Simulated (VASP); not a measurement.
# TaRu (P4/mmm) in VASP: a series of runs

The runs below take TaRu through relaxation of shape and atoms at fixed volume, with PBEsol.

Program: VASP 6.6.1. These are calculated values, not measurements. Logs are shortened: lines on timing, memory, paths and dates and some standing lists are left out, and cuts for length are marked.

### Step 1. The crystal as given

Symmetry: P4/mmm, No. 123, tetragonal system. The conventional cell has a = 2.823 Å, b = 2.823 Å, c = 3.165 Å, α = 90.00°, β = 90.00°, γ = 90.00°. Ta (site symmetry 4/mmm) has 8 Ru at 2.55 Å and 4 Ta at 2.82 Å as nearest neighbours. Around Ru (site symmetry 4/mmm) lie 8 Ta at 2.55 Å and 4 Ru at 2.82 Å.

The cell comes from a database or a generator and needn't be the stable form of this composition.

### Step 2. Relaxation of shape and atoms at fixed volume, PBEsol

INCAR reads:

```
SYSTEM = TaRu
PREC     = Accurate       ! precision mode
ENCUT    = 600            ! plane-wave cutoff, eV
EDIFF    = 1E-7           ! SCF threshold, eV
ISMEAR   = -1             ! smearing method
SIGMA    = 0.05           ! smearing width, eV
LREAL    = .False.        ! projectors in reciprocal space
LASPH    = .True.         ! aspherical terms in the spheres
NELM     = 100            ! most SCF steps
ALGO     = Normal         ! electronic algorithm
ISIF     = 4              ! what is computed and relaxed
LWAVE    = .False.        ! write WAVECAR
LCHARG   = .False.        ! write CHGCAR
GGA      = PS             ! functional
IBRION   = 2              ! ionic algorithm
NSW      = 50             ! ionic steps
EDIFFG   = -0.01          ! ionic threshold
```

KPOINTS reads:

```
regular mesh
0
Gamma
  12 12 11
  0 0 0
```

POSCAR reads:

```
TaRu
1.0
    2.8229794239      0.0000000000      0.0000000000
    0.0000000000      2.8229794239      0.0000000000
    0.0000000000      0.0000000000      3.1654103100
Ta Ru
1 1
Direct
    0.5000000000      0.5000000000      0.5000000000
    0.0000000000      0.0000000000      0.0000000000
```

Potentials or basis: VASP PAW PBE potentials, release 64 (Ta_pv, Ru_pv).

On the command line:

```sh
$ cat potpaw_PBE.64/Ta_pv/POTCAR potpaw_PBE.64/Ru_pv/POTCAR > POTCAR
$ mpirun -np 1 vasp_std > vasp.out
```

OUTCAR:

```text
SYSTEM = TaRu
   PREC = Accurate
   ENCUT = 600
   EDIFF = 1E-7
   ISMEAR = -1
   LREAL = .False.
   LASPH = .True.
   NELM = 100
   ISIF = 4
   GGA = PS
   IBRION = 2
   NSW = 50
   EDIFFG = -0.01

 ion  position               nearest neighbor table
   1  0.500  0.500  0.500-   2 2.55   2 2.55   2 2.55   2 2.55   2 2.55   2 2.55   2 2.55   2 2.55

   2  0.000  0.000  0.000-   1 2.55   1 2.55   1 2.55   1 2.55   1 2.55   1 2.55   1 2.55   1 2.55

  LATTYP: Found a simple tetragonal cell.
 ALAT       =     2.8229794239
 C/A-ratio  =     1.1213012334

  Lattice vectors:

 A1 = (   2.8229794239,   0.0000000000,   0.0000000000)
 A2 = (   0.0000000000,   2.8229794239,   0.0000000000)
 A3 = (   0.0000000000,   0.0000000000,   3.1654103100)

Analysis of symmetry for initial positions (statically):
=====================================================================
 Subroutine PRICEL returns:
 Original cell was already a primitive cell.

 Routine SETGRP: Setting up the symmetry group for a
 simple tetragonal supercell.

 Subroutine GETGRP returns: Found 16 space group operations
 (whereof 16 operations were pure point group operations)
 out of a pool of 16 trial point group operations.

The static configuration has the point symmetry D_4h.

Analysis of symmetry for dynamics (positions and initial velocities):
=====================================================================
 Subroutine PRICEL returns:
 Original cell was already a primitive cell.

 Routine SETGRP: Setting up the symmetry group for a
 simple tetragonal supercell.

 Subroutine GETGRP returns: Found 16 space group operations
 (whereof 16 operations were pure point group operations)
 out of a pool of 16 trial point group operations.

The dynamic configuration has the point symmetry D_4h.

 Subroutine INISYM returns: Found 16 space group operations
 (whereof 16 operations are pure point group operations),
 and found     1 'primitive' translations

----------------------------------------------------------------------------------------

                                     Primitive cell

  volume of cell :      25.2258

  direct lattice vectors                    reciprocal lattice vectors
     2.822979424  0.000000000  0.000000000     0.354235667  0.000000000  0.000000000
     0.000000000  2.822979424  0.000000000     0.000000000  0.354235667  0.000000000
     0.000000000  0.000000000  3.165410310     0.000000000  0.000000000  0.315914811

  length of vectors
     2.822979424  2.822979424  3.165410310     0.354235667  0.354235667  0.315914811

  position of ions in fractional coordinates (direct lattice)
     0.500000000  0.500000000  0.500000000
     0.000000000  0.000000000  0.000000000

  ion indices of the primitive-cell ions
   primitive index   ion index
                 1           1
                 2           2

----------------------------------------------------------------------------------------

 KPOINTS: regular mesh

Automatic generation of k-mesh.
 Grid dimensions read from file:
 generate k-points for:   12   12   11

 Generating k-lattice:

  Cartesian coordinates                     Fractional coordinates (reciprocal lattice)
     0.029519639  0.000000000  0.000000000     0.083333333  0.000000000  0.000000000
     0.000000000  0.029519639  0.000000000     0.000000000  0.083333333  0.000000000
     0.000000000  0.000000000  0.028719528     0.000000000  0.000000000  0.090909091

  Length of vectors
     0.029519639  0.029519639  0.028719528
[... 48 lines left out ...]
   ISPIN  =      1    spin polarized calculation?
   LNONCOLLINEAR =      F non collinear calculations
   LSORBIT =      F    spin-orbit coupling
   LASPH  =      T    aspherical Exc in radial PAW
   ENCUT  =  600.0 eV  44.10 Ry    6.64 a.u.   5.64  5.64  6.32*2*pi/ulx,y,z
   NELM   =    100;   NELMIN=  2; NELMDL= -5     # of ELM steps
   EDIFF  = 0.1E-06   stopping-criterion for ELM
   LREAL  =      F    real-space projection
   EDIFFG = -.1E-01   stopping-criterion for IOM
   NSW    =     50    number of steps for IOM
   IBRION =      2    ionic relax: 0-MD 1-quasi-New 2-CG
   NFREE  =      1    steps in history (QN), initial steepest desc. (CG)
   ISIF   =      4    stress and relaxation
   ISYM   =      2    0-nonsym 1-usesym 2-fastsym
   POTIM  = 0.5000    time-step for ionic-motion
   TEBEG  =    0.0;   TEEND  =   0.0 temperature during run
   PSTRESS=    0.0 pullay stress
   NELECT =      25.0000    total number of electrons
   NUPDOWN=      -1.0000    fix difference up-down
   EMIN   =  10.00;   EMAX   =-10.00  energy-range for DOS
   EFERMI =   0.00;   METHOD = LEGACY
   ISMEAR =    -1;   SIGMA  =   0.05  broadening in eV -4-tet -1-fermi 0-gaus
   EFERMI_NEDOS =   21; number of points for ismear=-14 and -15
   IALGO  =     38    algorithm
   IMIX   =      4    mixing-type and parameters
     AMIX     =   0.40;   BMIX     =  1.00
     AMIX_MAG =   1.60;   BMIX_MAG =  1.00
  volume/ion in A,a.u.               =      12.61        85.12
  Fermi-wavevector in a.u.,A,eV,Ry     =   1.632199  3.084408 36.246907  2.664073
  Thomas-Fermi vector in A             =   2.724209
   LORBIT       =      0    0 simple, 1 ext, 2 COOP (PROOUT), +10 PAW based schemes
   GGA     = PS    functional components
   LHFCALC =     F    Hartree Fock is set to
   AEXX    =    0.0000 exact exchange contribution
   IVDW    =     0    specifies the selected vdW correction
   LEPSILON=     F    determine dielectric tensor
   LRPA    =     F    only Hartree local field effects (RPA)
 conjugate gradient relaxation of ions
 non-spin polarized calculation
  energy-cutoff  :      600.00
  volume of cell :       25.23
 maximum number of plane-waves:       858
 NGX is ok and might be reduce to    24
   NGX = 11   NGY = 11   NGZ = 13

--------------------------------------- Ionic step        1  -------------------------------------------

 number of electron      24.9999998 magnetization

 Free energy of the ion-electron system (eV)
  ---------------------------------------------------
  ext. energy  EPLUGINS =         0.00000000
  ---------------------------------------------------
  free energy    TOTEN  =       -21.98608290 eV

  energy without entropy =      -21.97400056  energy(sigma->0) =      -21.98004173

------------------------ aborting loop because EDIFF is reached ----------------------------------------

  FORCE on cell =-STRESS in cart. coord.  units (eV):
  Direction    XX          YY          ZZ          XY          YZ          ZX
  --------------------------------------------------------------------------------------
  -------------------------------------------------------------------------------------
  Total       14.0181269     14.0181269     13.3612590      0.0000000      0.0000000      0.0000000
  in kB      890.3384534    890.3384534    848.6185639      0.0000000      0.0000000      0.0000000
  external PRESSURE =     876.4318236 kB  Pullay stress =       0.0000000 kB

 VOLUME and BASIS-vectors are now :
 -----------------------------------------------------------------------------
  energy-cutoff  :      600.00
  volume of cell :       25.23
      direct lattice vectors                 reciprocal lattice vectors
     2.822979424  0.000000000  0.000000000     0.354235667  0.000000000  0.000000000
     0.000000000  2.822979424  0.000000000     0.000000000  0.354235667  0.000000000
     0.000000000  0.000000000  3.165410310     0.000000000  0.000000000  0.315914811

 POSITION                                       TOTAL-FORCE (eV/Angst)
 -----------------------------------------------------------------------------------
      1.41149      1.41149      1.58271         0.000000      0.000000      0.000000
      0.00000      0.00000      0.00000         0.000000      0.000000      0.000000
 -----------------------------------------------------------------------------------
    total drift:                                0.000000      0.000000     -0.000000

  FREE ENERGIE OF THE ION-ELECTRON SYSTEM (eV)
  ---------------------------------------------------
  free  energy   TOTEN  =       -21.9860829041 eV

  energy  without entropy=      -21.9740005641  energy(sigma->0) =      -21.98004173

--------------------------------------- Ionic step        2  -------------------------------------------

 number of electron      24.9999998 magnetization

 Free energy of the ion-electron system (eV)
  ---------------------------------------------------
  ext. energy  EPLUGINS =         0.00000000
  ---------------------------------------------------
  free energy    TOTEN  =       -21.98950100 eV

  energy without entropy =      -21.97811533  energy(sigma->0) =      -21.98380817

 E-fermi :  12.4201     XC(G=0): -14.7088

 val. band max:       12.4145325284   @ k =   0.4167   0.1667   0.1818
 cond. band min:      12.4298007424   @ k =   0.3333   0.0833   0.3636
 fundamental gap:      0.0152682140
 Fermi energy:        12.4200597909

 k-point     1 :       0.0000    0.0000    0.0000
  band No.  band energies     occupation
      1     -31.0469      2.00000
      2     -30.8620      2.00000
      3     -30.8620      2.00000
      4     -22.0189      2.00000
      5     -21.7832      2.00000
      6     -21.7832      2.00000
[... 433 lines left out ...]
      3     -30.9302      2.00000
      4     -22.5495      2.00000
      5     -22.3577      2.00000
      6     -21.9780      2.00000
[... 8 lines left out ...]
     15      15.4683      0.00000
     16      16.6343      0.00000

 [... further k-points ...]
[... 5 lines left out ...]
  --------------------------------------------------------------------------------------
  -------------------------------------------------------------------------------------
  Total       13.7635334     13.7635334     13.7673290      0.0000000      0.0000000     -0.0000000
  in kB      874.1683664    874.1683664    874.4094346      0.0000000      0.0000000     -0.0000000
  external PRESSURE =     874.2487225 kB  Pullay stress =       0.0000000 kB

 VOLUME and BASIS-vectors are now :
 -----------------------------------------------------------------------------
  energy-cutoff  :      600.00
  volume of cell :       25.23
      direct lattice vectors                 reciprocal lattice vectors
     2.837968457  0.000000000  0.000000000     0.352364734 -0.000000000  0.000000000
     0.000000000  2.837968457  0.000000000     0.000000000  0.352364734  0.000000000
    -0.000000000  0.000000000  3.132061707    -0.000000000 -0.000000000  0.319278512

 POSITION                                       TOTAL-FORCE (eV/Angst)
 -----------------------------------------------------------------------------------
      1.41898      1.41898      1.56603         0.000000      0.000000      0.000000
      0.00000      0.00000      0.00000        -0.000000      0.000000      0.000000
 -----------------------------------------------------------------------------------
    total drift:                                0.000000      0.000000     -0.000000

  FREE ENERGIE OF THE ION-ELECTRON SYSTEM (eV)
  ---------------------------------------------------
  free  energy   TOTEN  =       -21.9895010042 eV

  energy  without entropy=      -21.9781153299  energy(sigma->0) =      -21.98380817

 reached required accuracy - stopping structural energy minimisation
```

It took 2.3 min on 1 thread of Intel Xeon 6975P-C, shared host; peak memory 0.22 GiB.

What came out:

| Item | Value |
| --- | --- |
| Free energy | -21.9895 eV |
| Energy gained by relaxing | 1.7 meV/atom |
| Ionic steps | 2 |
| Pressure after relaxing | 87.4 GPa |
| Band gap on the k mesh | none (metal or under the smearing width) |

The path:
```tsv
step	energy change (eV)	largest force (eV/Å)	pressure (GPa)	volume (Å³)
1	0.0000	0.0000	87.64	25.23
2	-0.0034	0.0000	87.42	25.23
```

Final structure:
```
Ta Ru
1.0
     2.83797    0.00000    0.00000
     0.00000    2.83797    0.00000
     0.00000    0.00000    3.13206
Ta Ru
1 1
Direct
  0.50000 0.50000 0.50000
  0.00000 0.00000 0.00000
```

Levels at points of the mesh, in eV from the Fermi level:
```
           k point  band 9  band 10  band 11  band 12  band 13  band 14  band 15  band 16
(0.00, 0.00, 0.00)   -7.72    -3.22    -3.22    -2.08     0.47     2.24     5.74     5.92
(0.50, 0.00, 0.00)   -4.76    -3.30    -3.23    -2.63    -1.65    -1.00     0.30     2.63
(0.50, 0.50, 0.00)   -6.16    -6.16     0.46     1.59     2.34     2.34     3.80     6.35
```

Caveat: the pressure on the cell as given is tens of GPa; the PAW data sets were made with another functional, which shifts forces and pressure a little. The run has no spin-orbit coupling, so splittings on Ta are missing.

### Step 3. Relaxation of shape and atoms at fixed volume, PBEsol

This run uses another cell than the first one, of 13.40 Å³/atom, 1.062 times its volume.

INCAR reads:

```
SYSTEM = TaRu
PREC = Accurate ; ENCUT = 600
EDIFF = 1E-7 ; ISMEAR = -1
SIGMA = 0.05 ; LREAL = .FALSE.
LASPH = .TRUE. ; NELM = 80
ALGO = Normal ; ISIF = 4
LWAVE = .FALSE. ; LCHARG = .FALSE.
GGA = PS ; IBRION = 2
NSW = 50 ; EDIFFG = -0.01
```

KPOINTS reads:

```
regular mesh
0
G
  12 12 11
  0 0 0
```

POSCAR reads:

```
TaRu
1.0
    2.8806070920      0.0000000000      0.0000000000
    0.0000000000      2.8806070920      0.0000000000
    0.0000000000      0.0000000000      3.2300282854
Ta Ru
1 1
Direct
    0.5000000000      0.5000000000      0.5000000000
    0.0000000000      0.0000000000      0.0000000000
```

Potentials or basis: VASP PAW PBE potentials, release 64 (Ta_pv, Ru_pv).

On the command line:

```sh
$ cat potpaw_PBE.64/Ta_pv/POTCAR potpaw_PBE.64/Ru_pv/POTCAR > POTCAR
$ mpirun -np 1 vasp_std > vasp.out
```

It took 2.9 min on 1 thread of Intel Xeon 6975P-C, shared host; peak memory 0.23 GiB.

Results (log left out):

- Free energy: -22.6801 eV
- Energy gained by relaxing: 1.1 meV/atom
- Ionic steps: 3
- Pressure after relaxing: 54.3 GPa
- Band gap on the k mesh: none (metal or under the smearing width)

The path:
| step | energy change (eV) | largest force (eV/Å) | pressure (GPa) | volume (Å³) |
| --- | --- | --- | --- | --- |
| 1 | 0.0000 | 0.0000 | 54.35 | 26.80 |
| 2 | -0.0021 | 0.0000 | 54.28 | 26.80 |
| 3 | -0.0022 | 0.0000 | 54.25 | 26.80 |

Final structure:
```cif
data_structure
_symmetry_space_group_name_H-M 'P 1'
_symmetry_Int_Tables_number 1
_cell_length_a 2.8937
_cell_length_b 2.8937
_cell_length_c 3.2009
_cell_angle_alpha 90.000
_cell_angle_beta 90.000
_cell_angle_gamma 90.000
_cell_volume 26.80
loop_
_atom_site_label
_atom_site_type_symbol
_atom_site_fract_x
_atom_site_fract_y
_atom_site_fract_z
_atom_site_occupancy
Ta1 Ta 0.50000 0.50000 0.50000 1
Ru1 Ru 0.00000 0.00000 0.00000 1
```

Levels at points of the mesh, in eV from the Fermi level:
```
           k point  band 9  band 10  band 11  band 12  band 13  band 14  band 15  band 16
(0.00, 0.00, 0.00)   -7.11    -2.98    -2.98    -1.91     0.45     2.11     5.32     5.48
(0.50, 0.00, 0.00)   -4.54    -3.12    -2.88    -2.46    -1.53    -0.92     0.35     2.31
(0.50, 0.50, 0.00)   -5.70    -5.70     0.39     1.44     1.99     1.99     3.56     5.84
```

Caveat: the pressure on the cell as given is tens of GPa; the PAW data sets were made with another functional, which shifts forces and pressure a little.

### Step 4. Relaxation of shape and atoms at fixed volume, PBEsol

This run uses another cell than the first one, of 15.77 Å³/atom, 1.250 times its volume.

INCAR reads:

```
ALGO = Normal
EDIFF = 1E-6
EDIFFG = -0.01
ENCUT = 600
GGA = PS
IBRION = 2
ISIF = 4
ISMEAR = -1
LASPH = True
LCHARG = False
LREAL = False
LWAVE = False
NELM = 80
NSW = 50
PREC = Accurate
SIGMA = 0.05
```

KPOINTS reads:

```
k-points
0
Gamma
  12 12 11
```

POSCAR reads:

```
TaRu
1.0
    3.0409624000      0.0000000000      0.0000000000
    0.0000000000      3.0409624000      0.0000000000
    0.0000000000      0.0000000000      3.4098348900
Ta Ru
1 1
Direct
    0.5000000000      0.5000000000      0.5000000000
    0.0000000000      0.0000000000      0.0000000000
```

On the command line:

```sh
$ cat potpaw_PBE.64/Ta_pv/POTCAR potpaw_PBE.64/Ru_pv/POTCAR > POTCAR
$ mpirun -np 1 vasp_std > vasp.out
```

Run time: 2.6 min. Hardware: 1 thread of Intel Xeon 6975P-C, shared host; peak memory 0.24 GiB.

It converged, with:

```
Free energy               : -23.2980 eV
Energy gained by relaxing : 0.1 meV/atom
Ionic steps               : 3
Pressure after relaxing   : -4.7 GPa
Band gap on the k mesh    : none (metal or under the smearing width)
```

Stress tensor (GPa, compression positive):
```
-4.68  0.00  0.00
 0.00 -4.68  0.00
 0.00  0.00 -4.59
```

The path:
| step | energy change (eV) | largest force (eV/Å) | pressure (GPa) | volume (Å³) |
| --- | --- | --- | --- | --- |
| 1 | 0.0000 | 0.0000 | -4.60 | 31.53 |
| 2 | -0.0002 | 0.0000 | -4.65 | 31.53 |
| 3 | -0.0003 | 0.0000 | -4.65 | 31.53 |

Final structure:
```cif
data_structure
_symmetry_space_group_name_H-M 'P 1'
_symmetry_Int_Tables_number 1
_cell_length_a 3.0467
_cell_length_b 3.0467
_cell_length_c 3.3971
_cell_angle_alpha 90.000
_cell_angle_beta 90.000
_cell_angle_gamma 90.000
_cell_volume 31.53
loop_
_atom_site_label
_atom_site_type_symbol
_atom_site_fract_x
_atom_site_fract_y
_atom_site_fract_z
_atom_site_occupancy
Ta1 Ta 0.50000 0.50000 0.50000 1
Ru1 Ru 0.00000 0.00000 0.00000 1
```

Levels at points of the mesh, in eV from the Fermi level:
| k point | band 8 | band 9 | band 10 | band 11 | band 12 | band 13 | band 14 | band 15 | band 16 |
| --- | --- | --- | --- | --- | --- | --- | --- | --- | --- |
| (0.00, 0.00, 0.00) | -5.90 | -5.66 | -2.39 | -2.39 | -1.49 | 0.39 | 1.78 | 4.33 | 4.45 |
| (0.50, 0.00, 0.00) | -4.37 | -3.60 | -2.62 | -2.07 | -2.00 | -1.22 | -0.72 | 0.47 | 1.67 |
| (0.50, 0.50, 0.00) | -5.91 | -4.60 | -4.60 | 0.26 | 1.14 | 1.37 | 1.37 | 3.00 | 4.66 |

Caveat: the PAW data sets were made with another functional, which shifts forces and pressure a little. The run has no spin-orbit coupling, so splittings on Ta are missing.
